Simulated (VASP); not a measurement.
# LiIn3 (Pm-3m) in VASP: notebook

Runs on LiIn3. Level: r2SCAN. Tasks: single point.

Everything below comes from runs of VASP 6.6.1. Logs are shortened: lines on timing, memory, paths and dates and some standing lists are left out, and cuts for length are marked.

### Step 1. The cell of the first run

Symmetry: Pm-3m, No. 221, cubic system. Conventional cell: a = 4.493 Å, b = 4.493 Å, c = 4.493 Å, α = 90.00°, β = 90.00°, γ = 90.00°. Li (site symmetry m-3m) has 12 In at 3.18 Å within 4.2 Å. In (site symmetry 4/mmm) has 4 Li at 3.18 Å and 8 In at 3.18 Å within 4.2 Å.

### Step 2. Single point, r2SCAN

The input, POSCAR:

```
LiIn3
1.0
    4.4928499200      0.0000000000      0.0000000000
    0.0000000000      4.4928499200      0.0000000000
    0.0000000000      0.0000000000      4.4928499200
Li In
1 3
Direct
    0.5000000000      0.5000000000      0.5000000000
    0.5000000000      0.0000000000      0.0000000000
    0.0000000000      0.5000000000      0.0000000000
    0.0000000000      0.0000000000      0.5000000000
```

The input, INCAR.step1:

```
SYSTEM = LiIn3
  ALGO = Normal
  EDIFF = 1E-4
  ENCUT = 520
  GGA = PE
  ISMEAR = 0
  LASPH = .True.
  LCHARG = .False.
  LREAL = .False.
  LWAVE = .True.
  NBANDS = 29
  NELM = 100
  PREC = Accurate
  SIGMA = 0.1
```

The input, INCAR.step2:

```
SYSTEM = LiIn3
  ALGO = Normal
  EDIFF = 1E-7
  ENCUT = 520
  ISIF = 2
  ISMEAR = 0
  ISTART = 1
  LASPH = .True.
  LCHARG = .False.
  LMIXTAU = .True.
  LREAL = .False.
  LWAVE = .False.
  METAGGA = R2SCAN
  NBANDS = 29
  NELM = 100
  PREC = Accurate
  SIGMA = 0.1
```

The input, KPOINTS:

```
Automatic mesh
0
Gamma
  6 6 6
  0.5 0.5 0.5
```

Potentials or basis: VASP PAW PBE potentials, release 64 (Li_sv, In_d).

Launch:

```
cat potpaw_PBE.64/Li_sv/POTCAR potpaw_PBE.64/In_d/POTCAR > POTCAR
cp INCAR.step1 INCAR
mpirun -np 1 vasp_std > vasp.out
cp INCAR.step2 INCAR
mpirun -np 1 vasp_std > vasp.out
```

OUTCAR:

```text
SYSTEM = LiIn3
   EDIFF = 1E-7
   ENCUT = 520
   ISIF = 2
   ISMEAR = 0
   ISTART = 1
   LASPH = .True.
   LREAL = .False.
   METAGGA = R2SCAN
   NELM = 100
   PREC = Accurate

 ion  position               nearest neighbor table
   1  0.500  0.500  0.500-   2 3.18   3 3.18   4 3.18   2 3.18   3 3.18   2 3.18   4 3.18   2 3.18
                             3 3.18   4 3.18   3 3.18   4 3.18
   2  0.500  0.000  0.000-   1 3.18   3 3.18   4 3.18   1 3.18   4 3.18   1 3.18   3 3.18   1 3.18
                             3 3.18   4 3.18   4 3.18   3 3.18
   3  0.000  0.500  0.000-   1 3.18   2 3.18   4 3.18   1 3.18   4 3.18   2 3.18   4 3.18   4 3.18
                             1 3.18   2 3.18   1 3.18   2 3.18
   4  0.000  0.000  0.500-   1 3.18   2 3.18   3 3.18   2 3.18   3 3.18   1 3.18   3 3.18   3 3.18
                             1 3.18   2 3.18   2 3.18   1 3.18

  LATTYP: Found a simple cubic cell.
 ALAT       =     4.4928499200

  Lattice vectors:

 A1 = (   4.4928499200,   0.0000000000,   0.0000000000)
 A2 = (   0.0000000000,   4.4928499200,   0.0000000000)
 A3 = (   0.0000000000,   0.0000000000,   4.4928499200)

Analysis of symmetry for initial positions (statically):
=====================================================================
 Subroutine PRICEL returns:
 Original cell was already a primitive cell.

 Routine SETGRP: Setting up the symmetry group for a
 simple cubic supercell.

 Subroutine GETGRP returns: Found 48 space group operations
 (whereof 48 operations were pure point group operations)
 out of a pool of 48 trial point group operations.

The static configuration has the point symmetry O_h .

Analysis of symmetry for dynamics (positions and initial velocities):
=====================================================================
 Subroutine PRICEL returns:
 Original cell was already a primitive cell.

 Routine SETGRP: Setting up the symmetry group for a
 simple cubic supercell.

 Subroutine GETGRP returns: Found 48 space group operations
 (whereof 48 operations were pure point group operations)
 out of a pool of 48 trial point group operations.

The dynamic configuration has the point symmetry O_h .

 Subroutine INISYM returns: Found 48 space group operations
 (whereof 48 operations are pure point group operations),
 and found     1 'primitive' translations

[... 82 lines left out ...]
   NELM   =    100;   NELMIN=  2; NELMDL=  0     # of ELM steps
   EDIFF  = 0.1E-06   stopping-criterion for ELM
   LREAL  =      F    real-space projection
   EDIFFG = 0.1E-05   stopping-criterion for IOM
   NSW    =      0    number of steps for IOM
   IBRION =     -1    ionic relax: 0-MD 1-quasi-New 2-CG
   NFREE  =      0    steps in history (QN), initial steepest desc. (CG)
   ISIF   =      2    stress and relaxation
   ISYM   =      2    0-nonsym 1-usesym 2-fastsym
   POTIM  = 0.5000    time-step for ionic-motion
   TEBEG  =    0.0;   TEEND  =   0.0 temperature during run
   PSTRESS=    0.0 pullay stress
   NELECT =      42.0000    total number of electrons
   NUPDOWN=      -1.0000    fix difference up-down
   EMIN   =  10.00;   EMAX   =-10.00  energy-range for DOS
   EFERMI =   0.00;   METHOD = LEGACY
   ISMEAR =     0;   SIGMA  =   0.10  broadening in eV -4-tet -1-fermi 0-gaus
   EFERMI_NEDOS =   21; number of points for ismear=-14 and -15
   IALGO  =     38    algorithm
   IMIX   =      4    mixing-type and parameters
     AMIX     =   0.40;   BMIX     =  1.00
     AMIX_MAG =   1.60;   BMIX_MAG =  1.00
  volume/ion in A,a.u.               =      22.67       153.00
  Fermi-wavevector in a.u.,A,eV,Ry     =   1.266590  2.393508 21.827146  1.604250
  Thomas-Fermi vector in A             =   2.399783
   LORBIT       =      0    0 simple, 1 ext, 2 COOP (PROOUT), +10 PAW based schemes
   METAGGA = R2SCAN    functional components
   LHFCALC =     F    Hartree Fock is set to
   AEXX    =    0.0000 exact exchange contribution
   IVDW    =     0    specifies the selected vdW correction
   LEPSILON=     F    determine dielectric tensor
   LRPA    =     F    only Hartree local field effects (RPA)
 non-spin polarized calculation
 Gauss-broadening in eV      SIGMA  =   0.10
  energy-cutoff  :      520.00
  volume of cell :       90.69
 maximum number of plane-waves:      2455
 NGX is ok and might be reduce to    36
   NGX = 17   NGY = 17   NGZ = 17

 number of electron      42.0000048 magnetization

 Free energy of the ion-electron system (eV)
  ---------------------------------------------------
  ext. energy  EPLUGINS =         0.00000000
  ---------------------------------------------------
  free energy    TOTEN  =       -70.92090651 eV

  energy without entropy =      -70.91205704  energy(sigma->0) =      -70.91648177

 E-fermi :   7.0232     XC(G=0): -10.7610

 val. band max:        6.8561990653   @ k =   0.0833   0.0833   0.0833
 cond. band min:       7.0784435079   @ k =   0.2500   0.2500   0.0833
 fundamental gap:      0.2222444426
 Fermi energy:         7.0231680121

 k-point     1 :       0.0833    0.0833    0.0833
  band No.  band energies     occupation
      1     -41.8711      2.00000
      2      -8.5716      2.00000
      3      -8.5571      2.00000
      4      -8.5571      2.00000
      5      -8.5425      2.00000
      6      -8.3546      2.00000
[... 309 lines left out ...]
     28      17.0421      0.00000
     29      17.0980      0.00000

------------------------ aborting loop because EDIFF is reached ----------------------------------------

  FORCE on cell =-STRESS in cart. coord.  units (eV):
  Direction    XX          YY          ZZ          XY          YZ          ZX
  --------------------------------------------------------------------------------------
  -------------------------------------------------------------------------------------
  Total        0.2899675      0.2899675      0.2899675     -0.0000000     -0.0000000      0.0000000
  in kB        5.1226443      5.1226443      5.1226443     -0.0000000     -0.0000000      0.0000000
  external PRESSURE =       5.1226443 kB  Pullay stress =       0.0000000 kB

 VOLUME and BASIS-vectors are now :
 -----------------------------------------------------------------------------
  energy-cutoff  :      520.00
  volume of cell :       90.69
      direct lattice vectors                 reciprocal lattice vectors
     4.492849920  0.000000000  0.000000000     0.222575875  0.000000000  0.000000000
     0.000000000  4.492849920  0.000000000     0.000000000  0.222575875  0.000000000
     0.000000000  0.000000000  4.492849920     0.000000000  0.000000000  0.222575875

 POSITION                                       TOTAL-FORCE (eV/Angst)
 -----------------------------------------------------------------------------------
      2.24642      2.24642      2.24642         0.000000      0.000000      0.000000
      2.24642      0.00000      0.00000         0.000000      0.000000      0.000000
      0.00000      2.24642      0.00000         0.000000      0.000000      0.000000
      0.00000      0.00000      2.24642         0.000000      0.000000      0.000000
 -----------------------------------------------------------------------------------
    total drift:                                0.000000      0.000000     -0.000000

  FREE ENERGIE OF THE ION-ELECTRON SYSTEM (eV)
  ---------------------------------------------------
  free  energy   TOTEN  =       -70.9209065067 eV

  energy  without entropy=      -70.9120570370  energy(sigma->0) =      -70.91648177
```

Run time: 58 s. Hardware: 1 thread of Intel Xeon 6975P-C (Granite Rapids), shared host; peak memory 0.22 GiB.

Results:

* Free energy: -70.9209 eV
* Band gap on the k mesh: zero (bands 21 and 22 overlap by 2.92 eV)

Caveat: the cutoff is under 1.25 times the usual one of these potentials, so pressure, stress and relaxed cells hold a basis-set (Pulay) error; the PAW data sets were made with another functional, which shifts forces and pressure a little; spin-orbit coupling is left out, which moves the levels of the heavy elements.

### Step 3. Single point, r2SCAN

POSCAR is that of step 2.

The input, INCAR.step1:

```
  ALGO = Normal
  EDIFF = 1E-4
  ENCUT = 520
  GGA = PE
  ISMEAR = 0
  LASPH = T
  LCHARG = F
  LREAL = F
  LWAVE = T
  NBANDS = 29
  NELM = 60
  PREC = Accurate
  SIGMA = 0.1
```

The input, INCAR.step2:

```
  ALGO = Normal
  EDIFF = 1E-6
  ENCUT = 520
  ISIF = 2
  ISMEAR = 0
  ISTART = 1
  LASPH = T
  LCHARG = T
  LELF = T
  LMIXTAU = T
  LREAL = F
  LVHAR = T
  LWAVE = F
  METAGGA = R2SCAN
  NBANDS = 29
  NELM = 60
  PREC = Accurate
  SIGMA = 0.1
```

The input, KPOINTS:

```
k-points
0
Gamma
  8 8 8
```

Potentials or basis: VASP PAW PBE potentials, release 64 (Li_sv, In_d).

Launch:

```
cat potpaw_PBE.64/Li_sv/POTCAR potpaw_PBE.64/In_d/POTCAR > POTCAR
cp INCAR.step1 INCAR
mpirun -np 1 vasp_std > vasp.out
cp INCAR.step2 INCAR
mpirun -np 1 vasp_std > vasp.out
```

It took 2.4 min on 1 thread of Intel Xeon 6975P-C (Granite Rapids), shared host; peak memory 0.25 GiB.

It converged, with:

* Free energy: -70.9234 eV
* Band gap on the k mesh: zero (bands 21 and 22 overlap by 5.38 eV)

Levels at points of the mesh, in eV from the Fermi level:
| k point | band 19 | band 20 | band 21 | band 22 | band 23 | band 24 |
| --- | --- | --- | --- | --- | --- | --- |
| (0.00, 0.00, 0.00) | -2.04 | -2.04 | -1.52 | -1.52 | 3.04 | 5.21 |
| (0.50, 0.00, 0.00) | -0.64 | -0.19 | -0.19 | 1.11 | 1.11 | 1.80 |
| (0.50, 0.50, 0.00) | -6.01 | -3.43 | 2.27 | 2.30 | 2.30 | 2.34 |
| (0.50, 0.50, 0.50) | -4.41 | -4.11 | -3.12 | -3.12 | -3.12 | 2.01 |

Caveat: the cutoff is under 1.25 times the usual one of these potentials, so pressure, stress and relaxed cells hold a basis-set (Pulay) error; the PAW data sets were made with another functional, which shifts forces and pressure a little; spin-orbit coupling is left out, which moves the levels of the heavy elements.

### Step 4. Single point, r2SCAN

POSCAR is that of step 3.

The input, INCAR.step1:

```
  PREC = Accurate
  ENCUT = 520
  ISMEAR = 0
  SIGMA = 0.1
  LREAL = F
  LASPH = T
  NELM = 60
  NBANDS = 29
  GGA = PE
  ALGO = Normal
  EDIFF = 1E-4
  LWAVE = T
  LCHARG = F
```

The input, INCAR.step2:

```
  PREC = Accurate
  ENCUT = 520
  EDIFF = 1E-7
  ISMEAR = 0
  SIGMA = 0.1
  LREAL = F
  LASPH = T
  NELM = 60
  ALGO = Normal
  ISIF = 2
  LWAVE = F
  LCHARG = F
  METAGGA = R2SCAN
  LMIXTAU = T
  NBANDS = 29
  ISTART = 1
```

The input, KPOINTS:

```
Automatic mesh
0
Gamma
  8 8 8
  0.5 0.5 0.5
```

Launch:

```
cat potpaw_PBE.64/Li_sv/POTCAR potpaw_PBE.64/In_d/POTCAR > POTCAR
cp INCAR.step1 INCAR
mpirun -np 1 vasp_std > vasp.out
cp INCAR.step2 INCAR
mpirun -np 1 vasp_std > vasp.out
```

Wall time 1.9 min (1 thread of Intel Xeon 6975P-C (Granite Rapids), shared host); peak memory 0.23 GiB.

Results (log left out):

```
Free energy            : -70.8913 eV
Band gap on the k mesh : zero (bands 21 and 22 overlap by 4.16 eV)
```

Levels at points of the mesh, in eV from the Fermi level:
| k point | band 19 | band 20 | band 21 | band 22 | band 23 | band 24 |
| --- | --- | --- | --- | --- | --- | --- |
| (0.06, 0.06, 0.06) | -2.74 | -2.08 | -0.53 | -0.53 | 3.31 | 4.54 |

Caveat: the cutoff is under 1.25 times the usual one of these potentials, so pressure, stress and relaxed cells hold a basis-set (Pulay) error; the PAW data sets were made with another functional, which shifts forces and pressure a little; spin-orbit coupling is left out, which moves the levels of the heavy elements.

### Step 5. Single point, r2SCAN

POSCAR is that of step 4.

The input, INCAR.step1:

```
PREC = Accurate ; ENCUT = 520
ISMEAR = 0 ; SIGMA = 0.1
LREAL = False ; LASPH = True
NELM = 80 ; NBANDS = 29
GGA = PE ; ALGO = Normal
EDIFF = 1E-4 ; LWAVE = True
LCHARG = False
```

The input, INCAR.step2:

```
PREC = Accurate ; ENCUT = 520
EDIFF = 1E-6 ; ISMEAR = 0
SIGMA = 0.1 ; LREAL = False
LASPH = True ; NELM = 80
ALGO = Normal ; ISIF = 2
LWAVE = False ; LCHARG = True
METAGGA = R2SCAN ; LMIXTAU = True
LELF = True ; LVHAR = True
NBANDS = 29 ; ISTART = 1
```

The input, KPOINTS:

```
regular mesh
0
Gamma
  10 10 10
```

Launch:

```
cat potpaw_PBE.64/Li_sv/POTCAR potpaw_PBE.64/In_d/POTCAR > POTCAR
cp INCAR.step1 INCAR
mpirun -np 1 vasp_std > vasp.out
cp INCAR.step2 INCAR
mpirun -np 1 vasp_std > vasp.out
```

Run time: 3.3 min. Hardware: 1 thread of Intel Xeon 6975P-C (Granite Rapids), shared host; peak memory 0.29 GiB.

The run converged. Its results:

```yaml
Free_energy: -70.9233 eV
Band_gap_on_the_k_mesh: zero (bands 21 and 22 overlap by 5.37 eV)
```

Levels at points of the mesh, in eV from the Fermi level:
```tsv
k point	band 18	band 19	band 20	band 21	band 22	band 23	band 24	band 25
(0.00, 0.00, 0.00)	-1.99	-1.99	-1.99	-1.48	-1.48	3.09	5.26	5.26
(0.50, 0.00, 0.00)	-7.13	-0.59	-0.14	-0.14	1.17	1.17	1.85	2.54
(0.50, 0.50, 0.00)	-5.97	-5.97	-3.38	2.31	2.36	2.36	2.38	3.24
(0.50, 0.50, 0.50)	-4.36	-4.36	-4.08	-3.06	-3.06	-3.06	2.07	10.23
```

Caveat: the cutoff is under 1.25 times the usual one of these potentials, so pressure, stress and relaxed cells hold a basis-set (Pulay) error; the PAW data sets were made with another functional, which shifts forces and pressure a little; spin-orbit coupling is left out, which moves the levels of the heavy elements.

### Step 6. The runs side by side

| k mesh | gap on the mesh (eV) |
| --- | --- |
| 6 × 6 × 6, shifted | none |
| 8 × 8 × 8 | none |
| 8 × 8 × 8, shifted | none |
| 10 × 10 × 10 | none |

Alike in all rows: task single point; level r2SCAN; potentials or basis VASP PAW PBE potentials, release 64 (Li_sv, In_d); no spin polarisation; cell as given; cutoff (eV) 520; smearing gaussian 0.1 eV.

Caveats: the cutoff is under 1.25 times the usual one of these potentials, so pressure, stress and relaxed cells hold a basis-set (Pulay) error; the PAW data sets were made with another functional, which shifts forces and pressure a little; spin-orbit coupling is left out, which moves the levels of the heavy elements.

Total energies depend on the potentials used, so only differences within one code and one set of settings carry meaning.

The gap in the log of VASP goes by the Fermi energy; the results here count the filled bands.